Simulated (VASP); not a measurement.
# Cr2HgS4: magnetic orders, part 3 of 3

Is Cr2HgS4 a ferromagnet or an antiferromagnet at this level? The start is a computed cell from the Materials Project.

VASP 6.6.1, plane waves and PAW; the level of theory is named at each step.

Still holding for the runs below: The magnetic state follows from one typed start and may not be the lowest.

So far, largest spin moment in the PAW sphere (μB): step 2 (magnetic order, start order ferro) 3.14.

### 3. Magnetic order, start order antiferro (continued)

Level of this step: PBE, DFT+U (Cr d 3.5 eV), spin-polarised, from moments of both signs; plane waves and PAW (Cr_pv, Hg, S) (VASP).

Valence density in the ac plane at fractional y = 0.327, with atoms of S within 0.2 Å of it. It is the smooth field of the valence electrons, not physical close to the nuclei.

Ten even steps from '0' (0.0 e/Å³) to '9' (1.1 e/Å³), each cell a mean:
```
21014984983101389897
51002694695100269339
72000268995200138638
73100025774100014899
62100001332100001368
32000000121100000123
11000000122110000001
11000000123321000000
11111211124531111211
11123554223432124553
41124898632222237998
83114996862111137969
95212683684100015844
96211378995100002698
85210136985200000269
53210012443100000024
22111111122100000001
11112222111100011000
11123565311111223211
11125899841111367752
```
Columns run along a (7.3 Å), rows up along c (7.3 Å). Atoms in or near the plane, at fractional coordinates: S at (0.89, 0.89), S at (0.36, 0.92), S at (0.36, 0.36), S at (0.92, 0.36).

The largest moment at the end is 3.06 μB, and the moments of the cell sum to 0.00 μB.

### 4. Magnetic order, start order ferri

Input file INCAR:

```
SYSTEM = Cr2HgS4
PREC = Normal
ENCUT = 350
EDIFF = 1E-06
NELM = 150
ISMEAR = -1
SIGMA = 0.1
LREAL = .FALSE.
ALGO = Normal
GGA = PE
NBANDS = 77
ISPIN = 2
MAGMOM = 3 3 3 -3 0 0 0 0 0 0 0 0 0 0
LDAU = .TRUE.
LDAUTYPE = 2
LDAUL = 2 -1 -1
LDAUU = 3.5 0 0
LDAUJ = 0 0 0
LDAUPRINT = 1
LASPH = .TRUE.
LMAXMIX = 4
LORBIT = 11
LWAVE = .FALSE.
LCHARG = .FALSE.
KPAR = 4
AMIX = 0.2
BMIX = 1E-04
AMIX_MAG = 0.8
BMIX_MAG = 1E-04
```

Input file POSCAR:

```
Cr2HgS4
1.0
    0.0000000000      5.1502455600      5.1502455600
    5.1502455600      0.0000000000      5.1502455600
    5.1502455600      5.1502455600      0.0000000000
Cr Hg S
4 2 8
Direct
    0.1250000000      0.1250000000      0.1250000000
    0.6250000000      0.1250000000      0.1250000000
    0.1250000000      0.1250000000      0.6250000000
    0.1250000000      0.6250000000      0.1250000000
    0.5000000000      0.5000000000      0.5000000000
    0.7500000000      0.7500000000      0.7500000000
    0.8909255100      0.3272234700      0.8909255100
    0.3590744900      0.3590744900      0.9227765300
    0.3590744900      0.3590744900      0.3590744900
    0.9227765300      0.3590744900      0.3590744900
    0.8909255100      0.8909255100      0.8909255100
    0.3272234700      0.8909255100      0.8909255100
    0.3590744900      0.9227765300      0.3590744900
    0.8909255100      0.8909255100      0.3272234700
```

Input file KPOINTS:

```
Automatic mesh
0
Gamma
6 6 6
0 0 0
```

Potentials, in the order of the species: Cr_pv, Hg and S (PBE family, release 64).

The run is started by

```
$ mpirun -np 4 vasp_std
```

Log:

```text
[... set-up lines as in an earlier step ...]
 entering main loop
       N       E                     dE             d eps       ncg     rms          rms(c)
DAV:   1     0.101378712723E+04    0.10138E+04   -0.49685E+04 11296   0.114E+03
DAV:   2     0.301989914574E+02   -0.98359E+03   -0.93441E+03 10568   0.354E+02
DAV:   3    -0.710419723788E+02   -0.10124E+03   -0.98345E+02 12232   0.111E+02
DAV:   4    -0.747177324822E+02   -0.36758E+01   -0.36498E+01 11760   0.205E+01
[...]
DAV:  16    -0.707798469153E+02   -0.39700E-04   -0.37082E-05 13830   0.380E-02    0.241E-02
DAV:  17    -0.707798486848E+02   -0.17694E-05   -0.11899E-05 11179   0.129E-02    0.157E-02
DAV:  18    -0.707798490486E+02   -0.36382E-06   -0.95789E-07  7027   0.501E-03
   1 F= -.70779849E+02 E0= -.70779140E+02  d E =-.141895E-02  mag=     5.9996
```

It took 2.4 min on 4 MPI ranks of Intel Xeon 6975P-C (Granite Rapids), shared host; peak memory 2.4 GiB.

OUTCAR, selected parts (step 4):

```text
  Total        5.9801217      5.9801217      5.9801217      0.2106227      0.2106227     -0.2106227
  in kB       35.0676613     35.0676613     35.0676613      1.2350994      1.2350994     -1.2350994
  external PRESSURE =      35.0676613 kB  Pullay stress =       0.0000000 kB

 POSITION                                       TOTAL-FORCE (eV/Angst)
 -----------------------------------------------------------------------------------
      1.28756      1.28756      1.28756         0.000000      0.000000      0.000000
      1.28756      3.86268      3.86268         0.000000      0.000000      0.000000
      3.86268      3.86268      1.28756         0.000000      0.000000      0.000000
      3.86268      1.28756      3.86268         0.000000      0.000000      0.000000
      5.15025      5.15025      5.15025        -0.007758      0.007758     -0.007758
      7.72537      7.72537      7.72537         0.007758     -0.007758      0.007758
      6.27377      9.17697      6.27377         0.094793     -0.094793      0.094793
      6.60185      6.60185      3.69864        -0.144274     -0.136050      0.136050
      3.69864      3.69864      3.69864         0.136050      0.144274      0.136050
      3.69864      6.60185      6.60185         0.136050     -0.136050     -0.144274
      9.17697      9.17697      9.17697        -0.136050     -0.144274     -0.136050
      9.17697      6.27377      6.27377        -0.136050      0.136050      0.144274
      6.60185      3.69864      6.60185        -0.094793      0.094793     -0.094793
      6.27377      6.27377      9.17697         0.144274      0.136050     -0.136050
 -----------------------------------------------------------------------------------
    total drift:                                0.000000     -0.000000      0.000000

  FREE ENERGIE OF THE ION-ELECTRON SYSTEM (eV)
  ---------------------------------------------------
  free  energy   TOTEN  =       -70.7798490486 eV

  energy  without entropy=      -70.7784300996  energy(sigma->0) =      -70.77913957

 magnetization (x)
# of ion       s       p       d       tot
------------------------------------------
    1        0.035   0.037   3.031   3.103
    2        0.035   0.037   3.031   3.103
    3        0.035   0.037   3.031   3.103
    4       -0.019  -0.025  -2.979  -3.023
    5        0.004   0.006  -0.006   0.004
    6        0.004   0.006  -0.006   0.004
    7       -0.009  -0.110   0.000  -0.119
    8       -0.003  -0.040   0.000  -0.043
    9       -0.003  -0.040   0.000  -0.043
   10       -0.003  -0.040   0.000  -0.043
   11       -0.003  -0.040   0.000  -0.043
   12       -0.003  -0.040   0.000  -0.043
   13       -0.009  -0.110   0.000  -0.119
   14       -0.003  -0.040   0.000  -0.043
--------------------------------------------------
tot          0.062  -0.364   6.100   5.797

[... 1 part as in an earlier step ...]

[... 2 further parts left out ...]
[key lines of the parts left out:]
E-fermi :   4.9718
```

Spin moment in the PAW sphere by atom:

```
atom  spin moment in the PAW sphere (μB)
 Cr1                                3.10
 Cr2                                3.10
 Cr3                                3.10
 Cr4                               -3.02
 Hg5                                0.00
 Hg6                                0.00
  S7                               -0.12
  S8                               -0.04
  S9                               -0.04
 S10                               -0.04
 S11                               -0.04
 S12                               -0.04
 S13                               -0.12
 S14                               -0.04
```

The largest moment at the end is 3.10 μB, and the moments of the cell sum to 6.00 μB.

### 5. Summary

This step: collinear magnetic orders, PBE, DFT+U (Cr d 3.5 eV); plane waves and PAW (VASP 6.6.1).

This step runs nothing: it gathers the runs above.

Numbers from this step:

```
mean moment in the lowest run : 3.141 μB
```

Orders, by row:

```
    order  signs  energy above the lowest (meV/magnetic atom)  total moment (μB)  mean moment on carriers (μB)  gap on the mesh (eV)  signs at the end, of the atoms given a moment
    ferro   ++++                                            0              11.99                         3.141                0.3589                                           ++++
antiferro   ++--                                        54.41                  0                         3.064                 1.113                                           ++--
    ferri   +++-                                        40.83                  6                         3.083                0.7823                                           +++-
```

### 6. Summary of results

* lowest order: fm
* mean moment in the lowest run: 3.14 μB

In words: The lowest run started as ferro and holds 3.14 μB on average over the atoms that were given a moment; the next state, from ferri, lies 40.8 meV a magnetic atom higher. It ends with the signs ++++ and a net moment of 11.99 μB a cell: all moments parallel. The cell was not relaxed for each state; their pressures run from 3.5 to 3.6 GPa, which can move the order. Only these collinear orders were tried, and their comparison leaves spin-orbit coupling out.

[Lines on the potential files, build, host, timing and source positions are cut from VASP's logs without a mark.]

[Logs are printed without paths, hosts, clocks, repeated set-up lines and the standing remarks that a program may print on its own settings, such as how far it seeks lower states.]

[Hosts, paths, dates, database ids (printed as entryN), source tags and the programs' standing remarks are cut or masked in the printed files.]

[Runs that stopped without an error message from VASP are left out.]

[In band tables of VASP the shares of atoms and orbitals are scaled to a sum of 1 inside the atoms' spheres.]
